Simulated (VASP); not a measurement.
# EuMoO3 (Pm-3m) in VASP: single point with LDA

Aim: the single point of EuMoO3 with LDA.

Everything below comes from runs of VASP 6.6.1. Logs are shortened: lines on timing, memory, paths and dates and some standing lists are left out, and cuts for length are marked.

## (1) The cell of the first run

The structure is cubic, space group Pm-3m (No. 221). Conventional cell: a = 4.100 Å, b = 4.100 Å, c = 4.100 Å, α = 90.00°, β = 90.00°, γ = 90.00°. Eu (site symmetry m-3m) has 12 O at 2.90 Å and 8 Mo at 3.55 Å within 3.8 Å. Mo (site symmetry m-3m) has 6 O at 2.05 Å within 2.7 Å. Within 2.7 Å of O (site symmetry 4/mmm) lie 2 Mo at 2.05 Å.

## (2) Single point, LDA, collinear spin, ferromagnetic start

Input file INCAR:

```
PREC     = Accurate       # precision mode
ENCUT    = 520            # plane-wave cutoff, eV
EDIFF    = 1E-6           # SCF threshold, eV
ISMEAR   = -1             # smearing method
SIGMA    = 0.1            # smearing width, eV
LREAL    = False          # projectors in reciprocal space
LASPH    = True           # aspherical terms in the spheres
NELM     = 150            # most SCF steps
ALGO     = Normal         # electronic algorithm
ISIF     = 2              # what is computed and relaxed
LWAVE    = False          # write WAVECAR
LCHARG   = False          # write CHGCAR
ISPIN    = 2              # spin polarisation
MAGMOM   = 7 0 0 0 0      # initial moments
LORBIT   = 11             # projections on sites
LMAXMIX  = 6              # l up to which the mixer works
GGA      = CA             # functional
NBANDS   = 36             # bands
```

Input file KPOINTS:

```
regular mesh
0
Gamma
  5 5 5
```

Input file POSCAR:

```
EuMoO3
1.0
    4.1002210000      0.0000000000      0.0000000000
    0.0000000000      4.1002210000      0.0000000000
    0.0000000000      0.0000000000      4.1002210000
Eu Mo O
1 1 3
Direct
    0.0000000000      0.0000000000      0.0000000000
    0.5000000000      0.5000000000      0.5000000000
    0.5000000000      0.5000000000      0.0000000000
    0.5000000000      0.0000000000      0.5000000000
    0.0000000000      0.5000000000      0.5000000000
```

Potentials or basis: VASP PAW PBE potentials, release 64 (Eu, Mo_sv, O).

On the command line:

```
$ cat potpaw_PBE.64/Eu/POTCAR potpaw_PBE.64/Mo_sv/POTCAR potpaw_PBE.64/O/POTCAR > POTCAR
$ mpirun -np 1 vasp_std > vasp.out
```

OUTCAR:

```text
PREC = Accurate
   ENCUT = 520
   EDIFF = 1E-6
   ISMEAR = -1
   LREAL = False
   LASPH = True
   NELM = 150
   ISIF = 2
   ISPIN = 2
   LORBIT = 11
   GGA = CA

 ion  position               nearest neighbor table
   1  0.000  0.000  0.000-
   2  0.500  0.500  0.500-   3 2.05   4 2.05   5 2.05   3 2.05   4 2.05   5 2.05
   3  0.500  0.500  0.000-   2 2.05   2 2.05
   4  0.500  0.000  0.500-   2 2.05   2 2.05
   5  0.000  0.500  0.500-   2 2.05   2 2.05

  LATTYP: Found a simple cubic cell.
 ALAT       =     4.1002210000

  Lattice vectors:

 A1 = (   4.1002210000,   0.0000000000,   0.0000000000)
 A2 = (   0.0000000000,   4.1002210000,   0.0000000000)
 A3 = (   0.0000000000,   0.0000000000,   4.1002210000)

Analysis of symmetry for initial positions (statically):
=====================================================================
 Subroutine PRICEL returns:
 Original cell was already a primitive cell.

 Routine SETGRP: Setting up the symmetry group for a
 simple cubic supercell.

 Subroutine GETGRP returns: Found 48 space group operations
 (whereof 48 operations were pure point group operations)
 out of a pool of 48 trial point group operations.

The static configuration has the point symmetry O_h .

Analysis of symmetry for dynamics (positions and initial velocities):
=====================================================================
 Subroutine PRICEL returns:
 Original cell was already a primitive cell.

 Routine SETGRP: Setting up the symmetry group for a
 simple cubic supercell.

 Subroutine GETGRP returns: Found 48 space group operations
 (whereof 48 operations were pure point group operations)
 out of a pool of 48 trial point group operations.

The dynamic configuration has the point symmetry O_h .

Analysis of structural, dynamic, and magnetic symmetry:
=====================================================================
 Subroutine PRICEL returns:
 Original cell was already a primitive cell.

 Routine SETGRP: Setting up the symmetry group for a
 simple cubic supercell.

 Subroutine GETGRP returns: Found 48 space group operations
 (whereof 48 operations were pure point group operations)
 out of a pool of 48 trial point group operations.

The overall configuration has the point symmetry O_h .

 Subroutine INISYM returns: Found 48 space group operations
 (whereof 48 operations are pure point group operations),
 and found     1 'primitive' translations

----------------------------------------------------------------------------------------

                                     Primitive cell

  volume of cell :      68.9321

  direct lattice vectors                    reciprocal lattice vectors
     4.100221000  0.000000000  0.000000000     0.243889293  0.000000000  0.000000000
     0.000000000  4.100221000  0.000000000     0.000000000  0.243889293  0.000000000
     0.000000000  0.000000000  4.100221000     0.000000000  0.000000000  0.243889293

  length of vectors
     4.100221000  4.100221000  4.100221000     0.243889293  0.243889293  0.243889293

  position of ions in fractional coordinates (direct lattice)
     0.000000000  0.000000000  0.000000000
     0.500000000  0.500000000  0.500000000
     0.500000000  0.500000000  0.000000000
     0.500000000  0.000000000  0.500000000
     0.000000000  0.500000000  0.500000000

  ion indices of the primitive-cell ions
   primitive index   ion index
                 1           1
                 2           2
                 3           3
                 4           4
                 5           5

----------------------------------------------------------------------------------------

 KPOINTS: regular mesh

Automatic generation of k-mesh.
 Grid dimensions read from file:
 generate k-points for:    5    5    5

 Generating k-lattice:

  Cartesian coordinates                     Fractional coordinates (reciprocal lattice)
     0.048777859  0.000000000  0.000000000     0.200000000  0.000000000  0.000000000
     0.000000000  0.048777859  0.000000000     0.000000000  0.200000000  0.000000000
     0.000000000  0.000000000  0.048777859     0.000000000  0.000000000  0.200000000

  Length of vectors
     0.048777859  0.048777859  0.048777859

  Shift w.r.t. Gamma in fractional coordinates (k-lattice)
     0.000000000  0.000000000  0.000000000

 Subroutine IBZKPT returns following result:
 ===========================================

 Found     10 irreducible k-points:

 Following reciprocal coordinates:
            Coordinates               Weight
  0.000000  0.000000  0.000000      1.000000
  0.200000  0.000000  0.000000      6.000000
  0.400000  0.000000  0.000000      6.000000
  0.200000  0.200000  0.000000     12.000000
  0.400000  0.200000  0.000000     24.000000
  0.400000  0.400000  0.000000     12.000000
  0.200000  0.200000  0.200000      8.000000
  0.400000  0.200000  0.200000     24.000000
  0.400000  0.400000  0.200000     24.000000
  0.400000  0.400000  0.400000      8.000000
   k-points           NKPTS =     10   k-points in BZ     NKDIM =     10   number of bands    NBANDS=     36
   number of dos      NEDOS =    301   number of ions     NIONS =      5
   total plane-waves  NPLWV =  27000
   dimension x,y,z NGX =    30 NGY =   30 NGZ =   30
   dimension x,y,z NGXF=    60 NGYF=   60 NGZF=   60
   ions per type =               1   1   3
   NGX,Y,Z   is equivalent  to a cutoff of  12.16, 12.16, 12.16 a.u.
   NGXF,Y,Z  is equivalent  to a cutoff of  24.33, 24.33, 24.33 a.u.
 SYSTEM =  unknown system
   PREC   = accura    normal or accurate (medium, high low for compatibility)
   ISTART =      0    job   : 0-new  1-cont  2-samecut
   ICHARG =      2    charge: 1-file 2-atom 10-const
   ISPIN  =      2    spin polarized calculation?
   LNONCOLLINEAR =      F non collinear calculations
   LSORBIT =      F    spin-orbit coupling
   LASPH  =      T    aspherical Exc in radial PAW
   ENCUT  =  520.0 eV  38.22 Ry    6.18 a.u.   7.62  7.62  7.62*2*pi/ulx,y,z
   NELM   =    150;   NELMIN=  2; NELMDL= -5     # of ELM steps
   EDIFF  = 0.1E-05   stopping-criterion for ELM
   LREAL  =      F    real-space projection
   EDIFFG = 0.1E-04   stopping-criterion for IOM
   NSW    =      0    number of steps for IOM
   IBRION =     -1    ionic relax: 0-MD 1-quasi-New 2-CG
   NFREE  =      0    steps in history (QN), initial steepest desc. (CG)
   ISIF   =      2    stress and relaxation
   ISYM   =      2    0-nonsym 1-usesym 2-fastsym
   POTIM  = 0.5000    time-step for ionic-motion
   TEBEG  =    0.0;   TEEND  =   0.0 temperature during run
   PSTRESS=    0.0 pullay stress
   NELECT =      49.0000    total number of electrons
   NUPDOWN=      -1.0000    fix difference up-down
   EMIN   =  10.00;   EMAX   =-10.00  energy-range for DOS
   EFERMI =   0.00;   METHOD = LEGACY
   ISMEAR =    -1;   SIGMA  =   0.10  broadening in eV -4-tet -1-fermi 0-gaus
   EFERMI_NEDOS =   21; number of points for ismear=-14 and -15
   IALGO  =     38    algorithm
   IMIX   =      4    mixing-type and parameters
     AMIX     =   0.40;   BMIX     =  1.00
     AMIX_MAG =   1.60;   BMIX_MAG =  1.00
  volume/ion in A,a.u.               =      13.79        93.04
  Fermi-wavevector in a.u.,A,eV,Ry     =   1.461054  2.760992 29.044067  2.134679
  Thomas-Fermi vector in A             =   2.577431
   LORBIT       =     11    0 simple, 1 ext, 2 COOP (PROOUT), +10 PAW based schemes
   GGA     = CA    functional components
   LHFCALC =     F    Hartree Fock is set to
   AEXX    =    0.0000 exact exchange contribution
   IVDW    =     0    specifies the selected vdW correction
   LEPSILON=     F    determine dielectric tensor
   LRPA    =     F    only Hartree local field effects (RPA)
 spin polarized calculation
  energy-cutoff  :      520.00
  volume of cell :       68.93
 maximum number of plane-waves:      1875
   NGX = 15   NGY = 15   NGZ = 15

 number of electron      48.9999993 magnetization       6.8190000

 Free energy of the ion-electron system (eV)
  ---------------------------------------------------
  ext. energy  EPLUGINS =         0.00000000
  ---------------------------------------------------
  free energy    TOTEN  =       -52.84844342 eV

  energy without entropy =      -52.75283977  energy(sigma->0) =      -52.80064160

 E-fermi :   6.2180     XC(G=0): -11.7394

 val. band max:        6.1388443856   @ k =   0.4000   0.2000   0.2000
 cond. band min:       6.5228182093   @ k =   0.4000   0.0000   0.0000
 fundamental gap:      0.3839738237
 Fermi energy:         6.2179879068

 spin component 1

 k-point     1 :       0.0000    0.0000    0.0000
  band No.  band energies     occupation
      1     -56.0961      1.00000
      2     -35.3297      1.00000
      3     -30.3872      1.00000
      4     -30.3872      1.00000
      5     -30.3872      1.00000
      6     -14.2088      1.00000
[... 28 lines left out ...]
     35       7.5762      0.00000
     36      10.0802      0.00000

 k-point     2 :       0.2000    0.0000    0.0000
  band No.  band energies     occupation
      1     -56.0958      1.00000
      2     -35.3276      1.00000
      3     -30.4054      1.00000
      4     -30.3864      1.00000
      5     -30.3864      1.00000
      6     -14.5355      1.00000
[... 28 lines left out ...]
     35       8.9065      0.00000
     36       9.8695      0.00000
[... 271 lines left out ...]
     35      10.2993      0.00000
     36      10.8555      0.00000

 k-point    10 :       0.4000    0.4000    0.4000
  band No.  band energies     occupation
      1     -56.0939      1.00000
      2     -35.3123      1.00000
      3     -30.4319      1.00000
      4     -30.4318      1.00000
      5     -30.4318      1.00000
      6     -14.4033      1.00000
[... 28 lines left out ...]
     35      10.6787      0.00000
     36      11.4446      0.00000
 Fermi energy:         6.2179879068

 spin component 2

 k-point     1 :       0.0000    0.0000    0.0000
  band No.  band energies     occupation
      1     -56.0992      1.00000
      2     -32.5401      1.00000
      3     -30.3902      1.00000
      4     -30.3902      1.00000
      5     -30.3902      1.00000
      6     -13.6477      1.00000
[... 28 lines left out ...]
     35      10.2538      0.00000
     36      10.9397      0.00000

 k-point     2 :       0.2000    0.0000    0.0000
  band No.  band energies     occupation
      1     -56.0989      1.00000
      2     -32.5377      1.00000
      3     -30.4078      1.00000
      4     -30.3895      1.00000
      5     -30.3895      1.00000
      6     -13.7400      1.00000
[... 28 lines left out ...]
     35      10.2342      0.00000
     36      10.7417      0.00000
[... 271 lines left out ...]
     35      10.9379      0.00000
     36      11.8516      0.00000

 k-point    10 :       0.4000    0.4000    0.4000
  band No.  band energies     occupation
      1     -56.0970      1.00000
      2     -32.5163      1.00000
      3     -30.4349      1.00000
      4     -30.4349      1.00000
      5     -30.4349      1.00000
      6     -12.8926      1.00000
[... 28 lines left out ...]
     35      11.6862      0.00000
     36      12.0576      0.00000

------------------------ aborting loop because EDIFF is reached ----------------------------------------

  FORCE on cell =-STRESS in cart. coord.  units (eV):
  Direction    XX          YY          ZZ          XY          YZ          ZX
  --------------------------------------------------------------------------------------
  -------------------------------------------------------------------------------------
  Total       -9.8833095     -9.8833095     -9.8833095     -0.0000000     -0.0000000     -0.0000000
  in kB     -229.7159671   -229.7159671   -229.7159671     -0.0000000     -0.0000000     -0.0000000
  external PRESSURE =    -229.7159671 kB  Pullay stress =       0.0000000 kB

 VOLUME and BASIS-vectors are now :
 -----------------------------------------------------------------------------
  energy-cutoff  :      520.00
  volume of cell :       68.93
      direct lattice vectors                 reciprocal lattice vectors
     4.100221000  0.000000000  0.000000000     0.243889293  0.000000000  0.000000000
     0.000000000  4.100221000  0.000000000     0.000000000  0.243889293  0.000000000
     0.000000000  0.000000000  4.100221000     0.000000000  0.000000000  0.243889293

 POSITION                                       TOTAL-FORCE (eV/Angst)
 -----------------------------------------------------------------------------------
      0.00000      0.00000      0.00000         0.000000      0.000000      0.000000
      2.05011      2.05011      2.05011         0.000000      0.000000      0.000000
      2.05011      2.05011      0.00000         0.000000      0.000000      0.000000
      2.05011      0.00000      2.05011         0.000000      0.000000      0.000000
      0.00000      2.05011      2.05011         0.000000      0.000000      0.000000
 -----------------------------------------------------------------------------------
    total drift:                                0.000000      0.000000     -0.000000

  FREE ENERGIE OF THE ION-ELECTRON SYSTEM (eV)
  ---------------------------------------------------
  free  energy   TOTEN  =       -52.8484434222 eV

  energy  without entropy=      -52.7528397743  energy(sigma->0) =      -52.80064160

 total charge

# of ion       s       p       d       f       tot
--------------------------------------------------
    1        2.003   5.688   0.214   6.691  14.597
    2        2.279   6.229   3.718   0.000  12.227
    3        1.543   3.407   0.000   0.000   4.950
    4        1.543   3.407   0.000   0.000   4.950
    5        1.543   3.407   0.000   0.000   4.950
--------------------------------------------------
tot          8.912  22.139   3.932   6.691  41.674

 magnetization (x)

# of ion       s       p       d       f       tot
--------------------------------------------------
    1       -0.012  -0.093   0.035   6.650   6.580
    2        0.000   0.000  -0.005   0.000  -0.004
    3        0.000  -0.012   0.000   0.000  -0.012
    4        0.000  -0.012   0.000   0.000  -0.012
    5        0.000  -0.012   0.000   0.000  -0.012
--------------------------------------------------
tot         -0.012  -0.129   0.030   6.650   6.540
```

It took 1.7 min on 1 thread of Intel Xeon Platinum 8488C (Sapphire Rapids), shared host; peak memory 0.2 GiB.

Results:

| Item | Value |
| --- | --- |
| Free energy | -52.8484 eV |
| Pressure | -23.0 GPa |
| Net moment | 6.82 μB per cell |
| Site moments | Eu +6.58; Mo -0.00; O -0.01 μB |
| Valence electrons inside the program's atomic spheres | Eu 14.60; Mo 12.23; O 4.95 |

Caveat: the cell stands under tension; the PAW data sets were made with another functional, which shifts forces and pressure a little; spin-orbit coupling is left out, which moves the levels of the heavy elements; a cell with one magnetic atom can't hold antiferromagnetic order, which such compounds often take; semilocal functionals describe open f shells poorly, which spoils levels, moments and volumes. With open d or f shells a metallic result of LDA can be an artefact of self-interaction; +U or a hybrid may open a gap.
